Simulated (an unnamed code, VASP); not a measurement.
# ZrH2: VASP beside the unnamed code

Wanted: the spread between two codes on one cell, functional and k mesh. The cell is taken from a series of runs on this material, whose earlier steps may have relaxed, scaled, displaced or heated it; both programs get it as it stands.

Calculated with the unnamed code; plane waves, with VASP 6.6.1 beside it; PBE.

**1. Set-up**

The structure is cubic, space group Fm-3m (No. 225). Conventional cell: a = 4.818 Å, b = 4.818 Å, c = 4.818 Å, α = 90.00°, β = 90.00°, γ = 90.00°. Nearest to Zr lie 8 H at 2.09 Å. Nearest to H lie 4 Zr at 2.09 Å. Farther neighbours are not listed.

**2. The unnamed code: relaxation of cell and atoms, PBE**

The unnamed code runs on its default PAW (the set named soft_2) files.

The relaxed volume is the usual yardstick between codes: in a stiff, nearly cubic crystal its relative difference is about their pressure difference at one cell divided by the bulk modulus.

File input.yaml:

```yaml
crystal:
  lattice:
    - [0.0, 2.409225, 2.409225]
    - [2.409225, 0.0, 2.409225]
    - [2.409225, 2.409225, 0.0]
  atoms:
    - { symbol: Zr, position: [0.0, 0.0, 0.0] }
    - { symbol: H, position: [0.75, 0.75, 0.75] }
    - { symbol: H, position: [0.25, 0.25, 0.25] }
kpoints:
  mp_grid: { grid: [15, 15, 15] }
scf:
  occupations: { method: fermi_dirac, width: 0.1 }
hamiltonian:
  xc: pbe
  pseudopotentials: { kind: paw }
output:
  forces: true
  stress: true
relax:
  f_tol: 0.01
  max_steps: 60
  cell: {}
```

On the command line:

```
$ dft run input.yaml --threads 1 --pin off --max-ram 2048MiB --backend cpu --events-out ev --progress --plain --runs-dir out
```

Numbers of over 12 decimals in the logs are rounded to 6 here.

The log of the run:

```text
Engine: dft, x86_64-unknown-linux-gnu
Pseudopotentials: kind: paw
Pseudopotential: Zr, paw, valence charge 12, recommended cutoff 420 eV (normal), Zr.paw
Pseudopotential: H, paw, valence charge 1, recommended cutoff 420 eV (normal), H.paw
Functional definition: PBE
  parameter kappa = 0.804
  parameter beta = 0.066725
  exchange = pbe_x(kappa = kappa, mu = beta*pi^2/3)
  correlation = pbe_c(beta = beta)
Crystal: 3 atoms, lattice volume = 27.968 Å³
Basis set: ecut = 420 eV, 537 PW (Γ), exchange–correlation on 48×48×48 points (8 copies of the dense FFT grid, shifted against one another)
Bands: 11, of which v1, the nominal top of the filled ones, is band 7 counted from 1 (6 counted from 0)
Symmetry: 48 space group operations
Space group: Fm-3m (ITA 225), of the structure as read, at distance tolerance 3.0e-5 Å
k-points: 120 of 3375
Non-local potential: Zr, projectors of the file, l = 0: 3, l = 1: 2, l = 2: 2, l = 3: 2
Non-local potential: H, projectors of the file, l = 0: 2, l = 1: 1
PAW form: soft (Blöchl's): semilocal exchange-correlation on the pseudo side does not see the compensation charge
PAW one-centre angular grid: Zr, 590 points (default); XC on 64 Gauss nodes
PAW one-centre angular grid: H, 110 points (default); XC on 64 Gauss nodes
Initial density: superposition of atomic densities (neutral atoms: chi_scale 0, normalization atom), corrected by the library's trained network
Initial wavefunctions: pseudopotential atomic-orbital guess
Functional: x = pbe(κ = 0.804, μ = 0.219515), c = pbe(β = 0.066725)
SCF iter   1: F=—  HF=-4217.300313 eV  |F-HF|=—  |Δ(HF+E_count)|=         —  Δρ=2.38e-3  dr2=1.50e-3  ethr=1.77e-3  ⟨swp⟩=5.0  Hψ=7017  notcnv=0
preconditioner: auto → none  [metal: Δε(μ)=0.020 eV  Ē_g=7.716 eV  σ=0.100 eV  W_gap=0.05  n_scr=8 (ndim 8)  ℏωp=17.2 eV  f_vac=0.000  D(μ)=1.35/eV (n_scr^D=14)  sad-step TF]
SCF iter   2: F=—  HF=-4217.300277 eV  |F-HF|=—  |Δ(HF+E_count)|=   3.52e-5  Δρ=1.47e-3  dr2=6.54e-4  ethr=1.07e-5  ⟨swp⟩=1.8  Hψ=2502  notcnv=0
SCF iter   3: F=—  HF=-4217.300387 eV  |F-HF|=—  |Δ(HF+E_count)|=   1.09e-4  Δρ=2.60e-4  dr2=1.10e-5  ethr=4.67e-6  ⟨swp⟩=2.0  Hψ=1505  notcnv=0
SCF iter   4: F=—  HF=-4217.300396 eV  |F-HF|=—  |Δ(HF+E_count)|=   9.28e-6  Δρ=6.92e-5  dr2=1.48e-6  ethr=7.88e-8  ⟨swp⟩=2.0  Hψ=2183  notcnv=0
iter 5 did not close the SCF: its close was put off for the readings that it lacked (scf_convergence_deferred on its scf_iter line)
SCF iter   5: F=-4217.300396 eV  HF=-4217.300396 eV  |F-HF|=2.58e-7  |Δ(HF+E_count)|=   4.04e-8  Δρ=3.04e-5  dr2=7.05e-8  ethr=1.06e-8  ⟨swp⟩=2.1  Hψ=2028  notcnv=0
SCF iter   6: F=-4217.300396 eV  HF=-4217.300396 eV  |F-HF|=3.84e-9  |Δ(HF+E_count)|=   2.69e-7  Δρ=3.31e-6  dr2=7.30e-10  ethr=5.04e-10  ⟨swp⟩=2.0  Hψ=4841  notcnv=0
SCF 1 converged in 6 iterations: F = -4217.300396 eV  dr2 = 7.30e-10
  greatest PAW one-centre occupation: 0.996 electrons in one spin orbital (limit 2), on the Zr atom at site 0 (counted from 0), in its partial waves of l = 0
relax step   1: F+E_penalty+E_count = -4217.30039626 eV  Δ(F+E_penalty+E_count) = +0.000e0 eV  max|allowed force component| = 6.746e-19 eV/Å  Δτ_max = 0.0000 Å  P = -0.765 GPa  Ω = 27.968 Å³  (6 SCF iters, dr2 threshold 1.00e-7 eV, accepted)
[...]
relax step   2: F+E_penalty+E_count = -4217.29959832 eV  Δ(F+E_penalty+E_count) = +7.979e-4 eV  max|allowed force component| = 1.446e-19 eV/Å  Δτ_max = 0.0000 Å  P = +1.605 GPa  Ω = 27.482 Å³  energy of the carried Pulay correction = +4.231e-4 eV  (4 SCF iters, dr2 threshold 3.00e-7 eV, rejected (line search))
[...]
relax step   3: F+E_penalty+E_count = -4217.30092146 eV  Δ(F+E_penalty+E_count) = -5.252e-4 eV  max|allowed force component| = 6.746e-19 eV/Å  Δτ_max = 0.0000 Å  P = -0.013 GPa  Ω = 27.809 Å³  energy of the carried Pulay correction = +1.374e-4 eV  (6 SCF iters, accepted)
[...]
relax step   4: F+E_penalty+E_count = -4217.30080045 eV  Δ(F+E_penalty+E_count) = +1.210e-4 eV  max|allowed force component| = 1.156e-18 eV/Å  Δτ_max = 0.0000 Å  P = -0.017 GPa  Ω = 27.809 Å³  stress off target by 1.66e-2 GPa  SCF on the basis re-selected at this cell (its energy is not comparable with the rows above)  (4 SCF iters)
basis re-selected at this cell: Δ(F+E_penalty+E_count) = +1.210e-4 eV, ΔP = -0.003 GPa vs the last step (what re-selecting the basis moved, of the pressure what is left beyond the Pulay correction that the steps carried, after the strain that the cell walked since its last selection, with what the two solves' SCF thresholds leave and, on support functions, any second-order correction that the steps lacked; it is no m [...]
SCF converged after 4 iterations
Free energy (F): -4217.300800 eV
Harris-Foulkes:  -4217.300800 eV  (|F-HF|=9.09e-13)
Internal energy: -4217.258667 eV  (E = F + TS)
E sigma→0 (E₀):  -4217.279734 eV
Entropy (-TS):   -0.042134 eV (-14.045 meV/atom)
Fermi energy:    12.809376 eV
--- Per-component energies (eV) ---
  E_band       = -109.875730
  E_kinetic    = 362.673954
  E_local      = -668.741285  (includes V_loc(G=0)·N_el)
  E_nonlocal   = 81.903753
  E_hartree    = 206.019991
  E_xc         = -181.263308
  E_vxc        = -216.419938  (∫ρ·V_xc dr)
  E_paw        = -2954.843909  (= ΣΔE_a)
  E_vpaw       = -81.329495  (= ΣTr[D̂ρ^β])
  E_aug_tail   = -0.002671  (compensation charges beyond the density's cutoff)
  E_ewald      = -1063.005192
  E_smearing   = -0.042134  (= −TS)
  E_closure    = 0.000000  (closes the sum)
  Σ components = -4217.300800   (vs F -4217.300800, Δ=0.00e0)
--- Forces (eV/Å), atoms counted from 1 ---
  atom   1  Zr     0.00000000    -0.00000000    -0.00000000
  atom   2  H      0.00000000     0.00000000     0.00000000
  atom   3  H     -0.00000000     0.00000000     0.00000000
  max |Σ_I F_I| component: 8.67e-19 eV/Å
--- Stress (GPa, compression-positive) ---
       -0.016569      -0.000000      -0.000000
       -0.000000      -0.016569      -0.000000
       -0.000000      -0.000000      -0.016569
  P = ⅓ Tr σ = -0.0166 GPa (-0.166 kbar)
--- Relaxed structure (3 steps of the walk, 2 accepted, 1 SCFs on fresh bases) ---
  F+E_penalty+E_count = -4217.30080045 eV   max|allowed force component| = 1.156e-18 eV/Å   (the final SCF, on the basis selected at the relaxed cell)
  cell:  # Å, volume = 27.8092 Å³
    - [0, 2.404655, 2.404655]
    - [2.404655, 0, 2.404655]
    - [2.404655, 2.404655, 0]
  atoms:
    - { symbol: Zr, position: [0, 0, 0] }
    - { symbol: H, position: [0.750000, 0.750000, 0.750000] }
    - { symbol: H, position: [0.25, 0.25, 0.25] }
```

Run time: 8.2 s. Hardware: 1 thread of AMD EPYC 7R43 (Zen 3), shared host; peak memory 0.4 GiB.

The column dr2 measures how far the density is from self-consistency, as an energy; F and HF (Harris–Foulkes) agree once it is small.

**3. VASP: relaxation of cell and atoms, PBE**

The same cell, functional, mesh and smearing now go to VASP, with its own data sets.

Lines of VASP's logs that name or quote its potential files are left out.

File INCAR:

```
SYSTEM = ZrH2
PREC = Accurate
ENCUT = 500
EDIFF = 1E-07
NELM = 120
ISMEAR = -1
SIGMA = 0.1
LREAL = .FALSE.
ALGO = Normal
GGA = PE
NBANDS = 13
LASPH = .TRUE.
LORBIT = 11
LWAVE = .FALSE.
LCHARG = .FALSE.
ISIF = 3
IBRION = 2
NSW = 80
EDIFFG = -0.005
GGA_COMPAT = .FALSE.
NELMIN = 4
```

File POSCAR:

```
ZrH2
1.0
    0.0000000000      2.4092250000      2.4092250000
    2.4092250000      0.0000000000      2.4092250000
    2.4092250000      2.4092250000      0.0000000000
Zr H
1 2
Direct
    0.0000000000      0.0000000000      0.0000000000
    0.7500000000      0.7500000000      0.7500000000
    0.2500000000      0.2500000000      0.2500000000
```

File KPOINTS:

```
Automatic mesh
0
Gamma
15 15 15
0 0 0
```

PAW data sets: Zr_sv and H (PBE family, release 64).

On the command line:

```
$ mpirun -np 1 vasp_std
```

The log of the run:

```text
[banner, memory and clock lines left out]
running    1 mpi-ranks, on    1 nodes
 distrk:  each k-point on    1 cores,    1 groups
 distr:  one band on    1 cores,    1 groups

 POSCAR found type information on POSCAR ZrH
 POSCAR found :  2 types and       3 ions
 LDA part: xc-table for (Slater+PW92), standard interpolation
 POSCAR, INCAR and KPOINTS ok, starting setup
 FFT: planning ... GRIDC
 FFT: planning ... GRID_SOFT
 FFT: planning ... GRID
 WAVECAR not read
 entering main loop
       N       E                     dE             d eps       ncg     rms          rms(c)
DAV:   1     0.867289146641E+02    0.86729E+02   -0.75563E+03  3120   0.103E+03
DAV:   2    -0.149810802329E+02   -0.10171E+03   -0.98134E+02  3775   0.276E+02
DAV:   3    -0.183758500413E+02   -0.33948E+01   -0.33617E+01  4877   0.435E+01
DAV:   4    -0.184391321470E+02   -0.63282E-01   -0.63260E-01  3626   0.555E+00
DAV:   5    -0.184400938913E+02   -0.96174E-03   -0.96173E-03  4475   0.520E-01    0.166E+01
DAV:   6    -0.172172022576E+02    0.12229E+01   -0.11555E+00  3515   0.101E+01    0.621E+00
DAV:   7    -0.170019698180E+02    0.21523E+00   -0.57104E-01  3935   0.622E+00    0.775E-01
DAV:   8    -0.170052100294E+02   -0.32402E-02   -0.51737E-02  4113   0.201E+00    0.511E-01
DAV:   9    -0.170055281153E+02   -0.31809E-03   -0.19801E-03  3930   0.456E-01    0.716E-02
DAV:  10    -0.170053726039E+02    0.15551E-03   -0.16021E-04  3625   0.120E-01    0.373E-02
DAV:  11    -0.170053747689E+02   -0.21650E-05   -0.22729E-05  4187   0.471E-02    0.237E-03
DAV:  12    -0.170053746377E+02    0.13128E-06   -0.99015E-07  3888   0.741E-03    0.144E-03
DAV:  13    -0.170053743516E+02    0.28608E-06   -0.42781E-08  2134   0.212E-03    0.572E-04
DAV:  14    -0.170053743190E+02    0.32621E-07   -0.92552E-09  1855   0.102E-03
   1 F= -.17005374E+02 E0= -.16984199E+02  d E =-.170054E+02
 curvature:   0.00 expect dE= 0.000E+00 dE for cont linesearch  0.000E+00
 trial: gam= 0.00000 g(F)=  0.492E-51 g(S)=  0.946E-03 ort = 0.000E+00 (trialstep = 0.100E+01)
 search vector abs. value=  0.946E-03
 bond charge predicted
       N       E                     dE             d eps       ncg     rms          rms(c)
DAV:   1    -0.170107830787E+02   -0.54087E-02   -0.13719E-01  3950   0.388E+00    0.735E-01
DAV:   2    -0.170061790501E+02    0.46040E-02   -0.99670E-03  3733   0.115E+00    0.199E-01
DAV:   3    -0.170056061138E+02    0.57294E-03   -0.45580E-03  4717   0.545E-01    0.143E-01
DAV:   4    -0.170057118500E+02   -0.10574E-03   -0.11421E-04  3839   0.116E-01    0.479E-02
DAV:   5    -0.170057912863E+02   -0.79436E-04   -0.14170E-04  4220   0.717E-02    0.180E-02
DAV:   6    -0.170057957297E+02   -0.44433E-05   -0.24023E-06  3705   0.147E-02    0.100E-02
DAV:   7    -0.170057981724E+02   -0.24427E-05   -0.10616E-06  4876   0.989E-03    0.116E-03
DAV:   8    -0.170057984371E+02   -0.26470E-06   -0.46477E-08  1935   0.262E-03    0.853E-04
DAV:   9    -0.170057983410E+02    0.96060E-07   -0.10653E-08  1710   0.118E-03
   2 F= -.17005798E+02 E0= -.16984761E+02  d E =-.424022E-03
 trial-energy change:   -0.000424  1 .order   -0.000419   -0.000946    0.000108
 step:   0.9000(harm=  0.8975)  dis= 0.00000  next Energy=   -17.005804 (dE=-0.429E-03)
 bond charge predicted
       N       E                     dE             d eps       ncg     rms          rms(c)
DAV:   1    -0.170058534629E+02   -0.55026E-04   -0.13694E-03  3950   0.389E-01    0.734E-02
DAV:   2    -0.170058093153E+02    0.44148E-04   -0.10132E-04  3763   0.116E-01    0.199E-02
DAV:   3    -0.170058038852E+02    0.54300E-05   -0.45210E-05  4732   0.544E-02    0.142E-02
DAV:   4    -0.170058040082E+02   -0.12294E-06   -0.11384E-06  3844   0.115E-02    0.483E-03
DAV:   5    -0.170058037730E+02    0.23519E-06   -0.14033E-06  4220   0.709E-03    0.179E-03
DAV:   6    -0.170058036507E+02    0.12231E-06   -0.21397E-08  2040   0.144E-03    0.101E-03
DAV:   7    -0.170058035003E+02    0.15040E-06   -0.11947E-08  1665   0.115E-03    0.541E-05
DAV:   8    -0.170058034972E+02    0.30134E-08   -0.22749E-09  1600   0.403E-04
   3 F= -.17005803E+02 E0= -.16984752E+02  d E =-.429178E-03
 curvature:  -0.45 expect dE=-0.849E-09 dE for cont linesearch -0.849E-09
 trial: gam= 0.00000 g(F)=  0.797E-52 g(S)=  0.189E-08 ort =-0.134E-05 (trialstep = 0.980E+00)
 search vector abs. value=  0.199E-08
 reached required accuracy - stopping structural energy minimisation
```

Parts of OUTCAR (step 3):

```text
ion  position               nearest neighbor table
   1  0.000  0.000  0.000-   2 2.09   2 2.09   2 2.09   2 2.09   3 2.09   3 2.09   3 2.09   3 2.09

  LATTYP: Found a face centered cubic cell.
 ALAT       =     4.8184500000

 Subroutine GETGRP returns: Found 48 space group operations
 (whereof 48 operations were pure point group operations)

The static configuration has the point symmetry O_h .

 Found    120 irreducible k-points:

   k-points           NKPTS =    120   k-points in BZ     NKDIM =    120   number of bands    NBANDS=     13

   dimension x,y,z NGX =    28 NGY =   28 NGZ =   28
   dimension x,y,z NGXF=    56 NGYF=   56 NGZF=   56

   ENCUT  =  500.0 eV  36.75 Ry    6.06 a.u.   6.21  6.21  6.21*2*pi/ulx,y,z

   NELECT =      14.0000    total number of electrons

 k-points in reciprocal lattice and weights: Automatic mesh
   0.00000000  0.00000000  0.00000000       0.000
   0.06666667  0.00000000  0.00000000       0.002
   0.13333333  0.00000000  0.00000000       0.002
   0.20000000  0.00000000  0.00000000       0.002
   0.26666667  0.00000000  0.00000000       0.002
   0.33333333  0.00000000  0.00000000       0.002
   0.40000000  0.00000000  0.00000000       0.002
   0.46666667  0.00000000  0.00000000       0.002
   0.06666667  0.06666667  0.00000000       0.002
[...]
-0.33333333  0.46666667  0.20000000       0.007
  -0.26666667  0.46666667  0.20000000       0.007

 average (electrostatic) potential at core
       1 -75.6522       2 -29.2933       3 -29.2933

 E-fermi :   8.4729

 k-point     1 :       0.0000    0.0000    0.0000
  band No.  band energies     occupation
    ...
      5      -1.1889      2.00000
      6       7.0214      2.00000
      7       8.1515      1.92275
      8       8.1515      1.92275
      9       8.1515      1.92275
     10      10.7113      0.00000
     11      10.7113      0.00000
     12      19.2258      0.00000
     13      20.7425      0.00000

 k-point     2 :       0.0667    0.0000    0.0000
  band No.  band energies     occupation
    ...
      4     -18.5853      2.00000
      5      -1.0783      2.00000
      6       6.2683      2.00000
      7       8.2102      1.86521
      8       8.2102      1.86521
      9       9.0403      0.00684
     10      10.6539      0.00000
     11      10.6539      0.00000
     12      18.4052      0.00000
     13      20.9776      0.00000

 k-point     3 :       0.1333    0.0000    0.0000
  band No.  band energies     occupation
    ...
      4     -18.5953      2.00000
      5      -0.7632      2.00000
      6       5.3012      2.00000
      7       8.3597      1.51258
      8       8.3597      1.51258
      9      10.3934      0.00000
     10      10.5344      0.00000
     11      10.5344      0.00000
     12      17.3189      0.00000
     13      21.6454      0.00000

  Total        0.0001981      0.0001981      0.0001981     -0.0000000     -0.0000000      0.0000000
  in kB        0.0114181      0.0114181      0.0114181     -0.0000000     -0.0000000      0.0000000
  external PRESSURE =       0.0114181 kB  Pullay stress =       0.0000000 kB

  energy-cutoff  :      500.00
  volume of cell :       27.80
      direct lattice vectors                 reciprocal lattice vectors
     0.000000000  2.404341881  2.404341881    -0.207957115  0.207957115  0.207957115
     2.404341881 -0.000000000  2.404341881     0.207957115 -0.207957115  0.207957115
     2.404341881  2.404341881  0.000000000     0.207957115  0.207957115 -0.207957115

 POSITION                                       TOTAL-FORCE (eV/Angst)
 -----------------------------------------------------------------------------------
      0.00000      0.00000      0.00000        -0.000000     -0.000000     -0.000000
      3.60651      3.60651      3.60651        -0.000000      0.000000     -0.000000
      1.20217      1.20217      1.20217         0.000000     -0.000000      0.000000
 -----------------------------------------------------------------------------------
    total drift:                               -0.000000     -0.000000      0.000000

  FREE ENERGIE OF THE ION-ELECTRON SYSTEM (eV)
  ---------------------------------------------------
  free  energy   TOTEN  =       -17.0058034972 eV

  energy  without entropy=      -16.9637006663  energy(sigma->0) =      -16.98475208

 reached required accuracy - stopping structural energy minimisation

 total charge
# of ion       s       p       d       tot
------------------------------------------
    1        2.142   5.995   1.663   9.800
    2        0.572   0.016   0.000   0.588
    3        0.572   0.016   0.000   0.588
--------------------------------------------------
tot          3.286   6.026   1.663  10.976

[... 3 further parts left out ...]
```

**4. Side by side**

Known differences besides the potentials themselves: the cutoff is 420 eV in the unnamed code and 500 eV in VASP; the unnamed code adds a Pulay correction to the stress that steers its cell, VASP none. Total energies have different zeros and are not compared.

Compared:

```
                                         quantity  unnamed  VASP  difference
                                      volume (Å³)   27.81  27.80     +0.04 %
edge a after relaxation, in the typed setting (Å)   3.401  3.400     +0.01 %
```

**5. What came out**

* difference in volume (relaxation of cell and atoms, PBE): 0.039 %

**Reading.** The difference in volume is 0.039 % (relaxation of cell and atoms, PBE), within the 1.2 % picked in this series as the mark of a large difference, as far as the stopping tolerances let one tell. 1 further pair of this series is not shown here. Such differences can come from data sets, numerical settings and the points named under the comparisons, not from the functional's error against experiment.

[Lines on the potential files, build, host, timing and source positions are cut from VASP's logs without a mark.]

[Logs are printed without paths, hosts, clocks, repeated set-up lines and the standing remarks that a program may print on its own settings, such as how far it seeks lower states.]

[Hosts, paths, dates, database ids (printed as entryN), source tags and the programs' standing remarks are cut or masked in the printed files.]

[VASP runs that did not converge can be left out without a line of their own.]
